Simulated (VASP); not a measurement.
# KRb2BiF6 (Fm-3m) in VASP: single point with r2SCAN

Aim: the single point of KRb2BiF6 with r2SCAN.

Everything below comes from runs of VASP 6.6.1. Logs are shortened: lines on timing, memory, paths and dates and some standing lists are left out, and cuts for length are marked.

## Step 1: The cell of the first run

Symmetry: Fm-3m, No. 225, cubic system. Conventional cell: a = 9.678 Å, b = 9.678 Å, c = 9.678 Å, α = 90.00°, β = 90.00°, γ = 90.00°. Within 3.4 Å of K (site symmetry m-3m) lie 6 F at 2.58 Å. Rb (site symmetry -43m) has 12 F at 3.43 Å and 4 K at 4.19 Å and 4 Bi at 4.19 Å within 4.5 Å. Bi (site symmetry m-3m) has 6 F at 2.26 Å within 3.0 Å. Within 3.0 Å of F (site symmetry 4mm) lie 1 Bi at 2.26 Å and 1 K at 2.58 Å.

## Step 2: Single point, r2SCAN

File POSCAR:

```
KRb2BiF6
1.0
    0.0000000000      4.8389828300      4.8389828300
    4.8389828300      0.0000000000      4.8389828300
    4.8389828300      4.8389828300      0.0000000000
K Rb Bi F
1 2 1 6
Direct
    0.5000000000      0.5000000000      0.5000000000
    0.2500000000      0.2500000000      0.2500000000
    0.7500000000      0.7500000000      0.7500000000
    0.0000000000      0.0000000000      0.0000000000
    0.7661162980      0.2338837020      0.2338837020
    0.2338837020      0.7661162980      0.2338837020
    0.2338837020      0.7661162980      0.7661162980
    0.7661162980      0.2338837020      0.7661162980
    0.2338837020      0.2338837020      0.7661162980
    0.7661162980      0.7661162980      0.2338837020
```

File INCAR.step1:

```
SYSTEM = KRb2BiF6
PREC = Accurate
ENCUT = 520
ISMEAR = -1
SIGMA = 0.02
LREAL = .False.
LASPH = .True.
NELM = 80
NBANDS = 53
GGA = PE
ALGO = Normal
EDIFF = 1E-4
LWAVE = .True.
LCHARG = .False.
```

File INCAR.step2:

```
SYSTEM = KRb2BiF6
PREC = Accurate
ENCUT = 520
EDIFF = 1E-6
ISMEAR = -1
SIGMA = 0.02
LREAL = .False.
LASPH = .True.
NELM = 80
ALGO = Normal
ISIF = 2
LWAVE = .False.
LCHARG = .True.
METAGGA = R2SCAN
LMIXTAU = .True.
LELF = .True.
LVHAR = .True.
NBANDS = 53
ISTART = 1
```

File KPOINTS:

```
Automatic mesh
0
Gamma
  6 6 6
  0 0 0
```

Potentials or basis: VASP PAW PBE potentials, release 64 (K_sv, Rb_sv, Bi_d, F).

Started as:

```
$ cat potpaw_PBE.64/K_sv/POTCAR potpaw_PBE.64/Rb_sv/POTCAR potpaw_PBE.64/Bi_d/POTCAR potpaw_PBE.64/F/POTCAR > POTCAR
$ cp INCAR.step1 INCAR
$ mpirun -np 1 vasp_std > vasp.out
$ cp INCAR.step2 INCAR
$ mpirun -np 1 vasp_std > vasp.out
```

OUTCAR:

```text
SYSTEM = KRb2BiF6
   PREC = Accurate
   ENCUT = 520
   EDIFF = 1E-6
   ISMEAR = -1
   LREAL = .False.
   LASPH = .True.
   NELM = 80
   ISIF = 2
   METAGGA = R2SCAN
   ISTART = 1

 ion  position               nearest neighbor table
   1  0.500  0.500  0.500-   5 2.58   6 2.58   7 2.58   8 2.58   9 2.58  10 2.58   2 4.19   2 4.19
                             2 4.19   3 4.19   2 4.19   3 4.19   3 4.19   3 4.19
   2  0.250  0.250  0.250-   5 3.43   8 3.43  10 3.43   6 3.43   7 3.43  10 3.43   7 3.43   8 3.43
                             9 3.43   5 3.43   6 3.43   9 3.43   1 4.19   4 4.19   4 4.19   4 4.19
   3  0.750  0.750  0.750-   7 3.43   8 3.43  10 3.43   5 3.43   6 3.43  10 3.43   5 3.43   8 3.43
                             9 3.43   6 3.43   7 3.43   9 3.43   4 4.19   1 4.19   1 4.19   4 4.19
   4  0.000  0.000  0.000-   5 2.26   6 2.26   7 2.26   8 2.26   9 2.26  10 2.26   3 4.19   3 4.19
                             2 4.19   3 4.19   3 4.19   2 4.19   2 4.19   2 4.19
   5  0.766  0.234  0.234-   4 2.26   1 2.58   3 3.43   2 3.43   3 3.43   2 3.43
   6  0.234  0.766  0.234-   4 2.26   1 2.58   3 3.43   2 3.43   3 3.43   2 3.43
   7  0.234  0.766  0.766-   4 2.26   1 2.58   3 3.43   3 3.43   2 3.43   2 3.43
   8  0.766  0.234  0.766-   4 2.26   1 2.58   3 3.43   3 3.43   2 3.43   2 3.43
   9  0.234  0.234  0.766-   4 2.26   1 2.58   3 3.43   2 3.43   3 3.43   2 3.43
  10  0.766  0.766  0.234-   4 2.26   1 2.58   3 3.43   3 3.43   2 3.43   2 3.43

  LATTYP: Found a face centered cubic cell.
 ALAT       =     9.6779656600

  Lattice vectors:

 A1 = (   0.0000000000,   4.8389828300,   4.8389828300)
 A2 = (   4.8389828300,   0.0000000000,   4.8389828300)
 A3 = (   4.8389828300,   4.8389828300,   0.0000000000)

Analysis of symmetry for initial positions (statically):
=====================================================================
 Subroutine PRICEL returns:
 Original cell was already a primitive cell.

 Routine SETGRP: Setting up the symmetry group for a
 face centered cubic supercell.

 Subroutine GETGRP returns: Found 48 space group operations
 (whereof 48 operations were pure point group operations)
 out of a pool of 48 trial point group operations.

The static configuration has the point symmetry O_h .

Analysis of symmetry for dynamics (positions and initial velocities):
=====================================================================
 Subroutine PRICEL returns:
 Original cell was already a primitive cell.

 Routine SETGRP: Setting up the symmetry group for a
 face centered cubic supercell.

 Subroutine GETGRP returns: Found 48 space group operations
 (whereof 48 operations were pure point group operations)
 out of a pool of 48 trial point group operations.

The dynamic configuration has the point symmetry O_h .

 Subroutine INISYM returns: Found 48 space group operations
 (whereof 48 operations are pure point group operations),
 and found     1 'primitive' translations

----------------------------------------------------------------------------------------

                                     Primitive cell

  volume of cell :     226.6169

  direct lattice vectors                    reciprocal lattice vectors
     0.000000000  4.838982830  4.838982830    -0.103327500  0.103327500  0.103327500
     4.838982830  0.000000000  4.838982830     0.103327500 -0.103327500  0.103327500
     4.838982830  4.838982830  0.000000000     0.103327500  0.103327500 -0.103327500

  length of vectors
     6.843355146  6.843355146  6.843355146     0.178968480  0.178968480  0.178968480

  position of ions in fractional coordinates (direct lattice)
     0.500000000  0.500000000  0.500000000
     0.250000000  0.250000000  0.250000000
     0.750000000  0.750000000  0.750000000
     0.000000000  0.000000000  0.000000000
     0.766116298  0.233883702  0.233883702
     0.233883702  0.766116298  0.233883702
     0.233883702  0.766116298  0.766116298
     0.766116298  0.233883702  0.766116298
     0.233883702  0.233883702  0.766116298
     0.766116298  0.766116298  0.233883702

  ion indices of the primitive-cell ions
   primitive index   ion index
                 1           1
                 2           2
                 3           3
                 4           4
                 5           5
                 6           6
                 7           7
                 8           8
                 9           9
                10          10

----------------------------------------------------------------------------------------

 KPOINTS: Automatic mesh

Automatic generation of k-mesh.
 Grid dimensions read from file:
 generate k-points for:    6    6    6

 Generating k-lattice:

  Cartesian coordinates                     Fractional coordinates (reciprocal lattice)
    -0.017221250  0.017221250  0.017221250     0.166666667  0.000000000  0.000000000
     0.017221250 -0.017221250  0.017221250     0.000000000  0.166666667  0.000000000
     0.017221250  0.017221250 -0.017221250     0.000000000  0.000000000  0.166666667

  Length of vectors
     0.029828080  0.029828080  0.029828080

  Shift w.r.t. Gamma in fractional coordinates (k-lattice)
     0.000000000  0.000000000  0.000000000

 Subroutine IBZKPT returns following result:
 ===========================================

 Found     16 irreducible k-points:

 Following reciprocal coordinates:
            Coordinates               Weight
  0.000000  0.000000  0.000000      1.000000
  0.166667  0.000000  0.000000      8.000000
  0.333333  0.000000  0.000000      8.000000
  0.500000  0.000000  0.000000      4.000000
  0.166667  0.166667  0.000000      6.000000
  0.333333  0.166667  0.000000     24.000000
[... 8 lines left out ...]
 -0.333333  0.333333  0.166667     24.000000
 -0.333333  0.500000  0.166667     12.000000
   k-points           NKPTS =     16   k-points in BZ     NKDIM =     16   number of bands    NBANDS=     53
   number of dos      NEDOS =    301   number of ions     NIONS =     10
   total plane-waves  NPLWV = 157464
   dimension x,y,z NGX =    54 NGY =   54 NGZ =   54
   dimension x,y,z NGXF=   108 NGYF=  108 NGZF=  108
   ions per type =               1   2   1   6
   NGX,Y,Z   is equivalent  to a cutoff of  13.12, 13.12, 13.12 a.u.
   NGXF,Y,Z  is equivalent  to a cutoff of  26.24, 26.24, 26.24 a.u.
 SYSTEM =  KRb2BiF6
   PREC   = accura    normal or accurate (medium, high low for compatibility)
   ISTART =      1    job   : 0-new  1-cont  2-samecut
   ICHARG =      0    charge: 1-file 2-atom 10-const
   ISPIN  =      1    spin polarized calculation?
   LNONCOLLINEAR =      F non collinear calculations
   LSORBIT =      F    spin-orbit coupling
   LASPH  =      T    aspherical Exc in radial PAW
   ENCUT  =  520.0 eV  38.22 Ry    6.18 a.u.  12.72 12.72 12.72*2*pi/ulx,y,z
   NELM   =     80;   NELMIN=  2; NELMDL=  0     # of ELM steps
   EDIFF  = 0.1E-05   stopping-criterion for ELM
   LREAL  =      F    real-space projection
   EDIFFG = 0.1E-04   stopping-criterion for IOM
   NSW    =      0    number of steps for IOM
   IBRION =     -1    ionic relax: 0-MD 1-quasi-New 2-CG
   NFREE  =      0    steps in history (QN), initial steepest desc. (CG)
   ISIF   =      2    stress and relaxation
   ISYM   =      2    0-nonsym 1-usesym 2-fastsym
   POTIM  = 0.5000    time-step for ionic-motion
   TEBEG  =    0.0;   TEEND  =   0.0 temperature during run
   PSTRESS=    0.0 pullay stress
   NELECT =      84.0000    total number of electrons
   NUPDOWN=      -1.0000    fix difference up-down
   EMIN   =  10.00;   EMAX   =-10.00  energy-range for DOS
   EFERMI =   0.00;   METHOD = LEGACY
   ISMEAR =    -1;   SIGMA  =   0.02  broadening in eV -4-tet -1-fermi 0-gaus
   EFERMI_NEDOS =   21; number of points for ismear=-14 and -15
   IALGO  =     38    algorithm
   IMIX   =      4    mixing-type and parameters
     AMIX     =   0.40;   BMIX     =  1.00
     AMIX_MAG =   1.60;   BMIX_MAG =  1.00
  volume/ion in A,a.u.               =      22.66       152.93
  Fermi-wavevector in a.u.,A,eV,Ry     =   1.175991  2.222300 18.816230  1.382954
  Thomas-Fermi vector in A             =   2.312362
   LORBIT       =      0    0 simple, 1 ext, 2 COOP (PROOUT), +10 PAW based schemes
   METAGGA = R2SCAN    functional components
   LHFCALC =     F    Hartree Fock is set to
   AEXX    =    0.0000 exact exchange contribution
   IVDW    =     0    specifies the selected vdW correction
   LEPSILON=     F    determine dielectric tensor
   LRPA    =     F    only Hartree local field effects (RPA)
 non-spin polarized calculation
  energy-cutoff  :      520.00
  volume of cell :      226.62
 maximum number of plane-waves:      6118
 NGX is ok and might be reduce to    54
   NGX = 25   NGY = 25   NGZ = 25

 number of electron      84.0000008 magnetization

 Free energy of the ion-electron system (eV)
  ---------------------------------------------------
  ext. energy  EPLUGINS =         0.00000000
  ---------------------------------------------------
  free energy    TOTEN  =      -138.83976358 eV

  energy without entropy =     -138.83976358  energy(sigma->0) =     -138.83976358

 E-fermi :  -0.7957     XC(G=0):  -8.2780

 val. band max:       -1.2257356728   @ k =   0.5000   0.0000   0.0000
 cond. band min:       4.0352924233   @ k =   0.1667   0.1667   0.0000
 fundamental gap:      5.2610280961
 Fermi energy:        -0.7957421205

 k-point     1 :       0.0000    0.0000    0.0000
  band No.  band energies     occupation
      1     -29.2413      2.00000
      2     -27.3080      2.00000
      3     -27.2989      2.00000
      4     -24.1479      2.00000
      5     -24.1479      2.00000
      6     -23.6250      2.00000
[... 45 lines left out ...]
     52       8.2042      0.00000
     53       8.3406      0.00000

 k-point     2 :       0.1667    0.0000    0.0000
  band No.  band energies     occupation
      1     -29.2412      2.00000
      2     -27.3073      2.00000
      3     -27.2994      2.00000
      4     -24.1499      2.00000
      5     -24.1499      2.00000
      6     -23.6298      2.00000
[... 45 lines left out ...]
     52       8.0052      0.00000
     53       8.2711      0.00000

 k-point     3 :       0.3333    0.0000    0.0000
  band No.  band energies     occupation
      1     -29.2410      2.00000
      2     -27.3054      2.00000
      3     -27.3008      2.00000
      4     -24.1536      2.00000
      5     -24.1536      2.00000
      6     -23.6391      2.00000
[... 45 lines left out ...]
     52       7.7098      0.00000
     53       8.1284      0.00000
[... 617 lines left out ...]
 k-point    15 :      -0.3333    0.3333    0.1667
  band No.  band energies     occupation
      1     -29.2410      2.00000
      2     -27.3028      2.00000
      3     -27.3028      2.00000
      4     -24.1534      2.00000
      5     -24.1494      2.00000
      6     -23.6367      2.00000
[... 45 lines left out ...]
     52       7.9940      0.00000
     53       8.0131      0.00000

 k-point    16 :      -0.3333    0.5000    0.1667
  band No.  band energies     occupation
      1     -29.2410      2.00000
      2     -27.3035      2.00000
      3     -27.3020      2.00000
      4     -24.1514      2.00000
      5     -24.1473      2.00000
      6     -23.6332      2.00000
[... 45 lines left out ...]
     52       7.9914      0.00000
     53       7.9961      0.00000

------------------------ aborting loop because EDIFF is reached ----------------------------------------

  FORCE on cell =-STRESS in cart. coord.  units (eV):
  Direction    XX          YY          ZZ          XY          YZ          ZX
  --------------------------------------------------------------------------------------
  -------------------------------------------------------------------------------------
  Total       -2.2870051     -2.2870051     -2.2870051      0.0000000     -0.0000000      0.0000000
  in kB      -16.1690859    -16.1690859    -16.1690859      0.0000000     -0.0000000      0.0000000
  external PRESSURE =     -16.1690859 kB  Pullay stress =       0.0000000 kB

 VOLUME and BASIS-vectors are now :
 -----------------------------------------------------------------------------
  energy-cutoff  :      520.00
  volume of cell :      226.62
      direct lattice vectors                 reciprocal lattice vectors
     0.000000000  4.838982830  4.838982830    -0.103327500  0.103327500  0.103327500
     4.838982830  0.000000000  4.838982830     0.103327500 -0.103327500  0.103327500
     4.838982830  4.838982830  0.000000000     0.103327500  0.103327500 -0.103327500

 POSITION                                       TOTAL-FORCE (eV/Angst)
 -----------------------------------------------------------------------------------
      4.83898      4.83898      4.83898        -0.000000      0.000000     -0.000000
      2.41949      2.41949      2.41949         0.000000      0.000000      0.000000
      7.25847      7.25847      7.25847        -0.000000     -0.000000     -0.000000
      0.00000      0.00000      0.00000        -0.000000      0.000000      0.000000
      2.26352      4.83898      4.83898         0.045032      0.000000      0.000000
      4.83898      2.26352      4.83898        -0.000000      0.045032      0.000000
      7.41445      4.83898      4.83898        -0.045032      0.000000      0.000000
      4.83898      7.41445      4.83898        -0.000000     -0.045032      0.000000
      4.83898      4.83898      2.26352        -0.000000      0.000000      0.045032
      4.83898      4.83898      7.41445        -0.000000      0.000000     -0.045032
 -----------------------------------------------------------------------------------
    total drift:                               -0.000000     -0.000000      0.000000

  FREE ENERGIE OF THE ION-ELECTRON SYSTEM (eV)
  ---------------------------------------------------
  free  energy   TOTEN  =      -138.8397635827 eV

  energy  without entropy=     -138.8397635827  energy(sigma->0) =     -138.83976358
```

Run time: 14 min. Hardware: 1 thread of Intel Xeon Platinum 8488C (Sapphire Rapids), shared host; peak memory 0.53 GiB.

Results:

| Property | Result |
| --- | --- |
| Free energy | -138.8398 eV |
| Pressure | -1.6 GPa |
| Largest force | 0.045 eV/Å |
| Band gap on the k mesh | 5.26 eV (least direct gap 5.32 eV) |

Forces on the atoms (eV/Å):
```
K    0.000  0.000  0.000
Rb   0.000  0.000  0.000
Rb   0.000  0.000  0.000
Bi   0.000  0.000  0.000
F    0.045  0.000  0.000
F    0.000  0.045  0.000
F   -0.045  0.000  0.000
F    0.000 -0.045  0.000
F    0.000  0.000  0.045
F    0.000  0.000 -0.045
```

Caveat: the PAW data sets were made with another functional, which shifts forces and pressure a little; spin-orbit coupling is left out, which moves the levels of the heavy elements. A k mesh can miss the band edges.
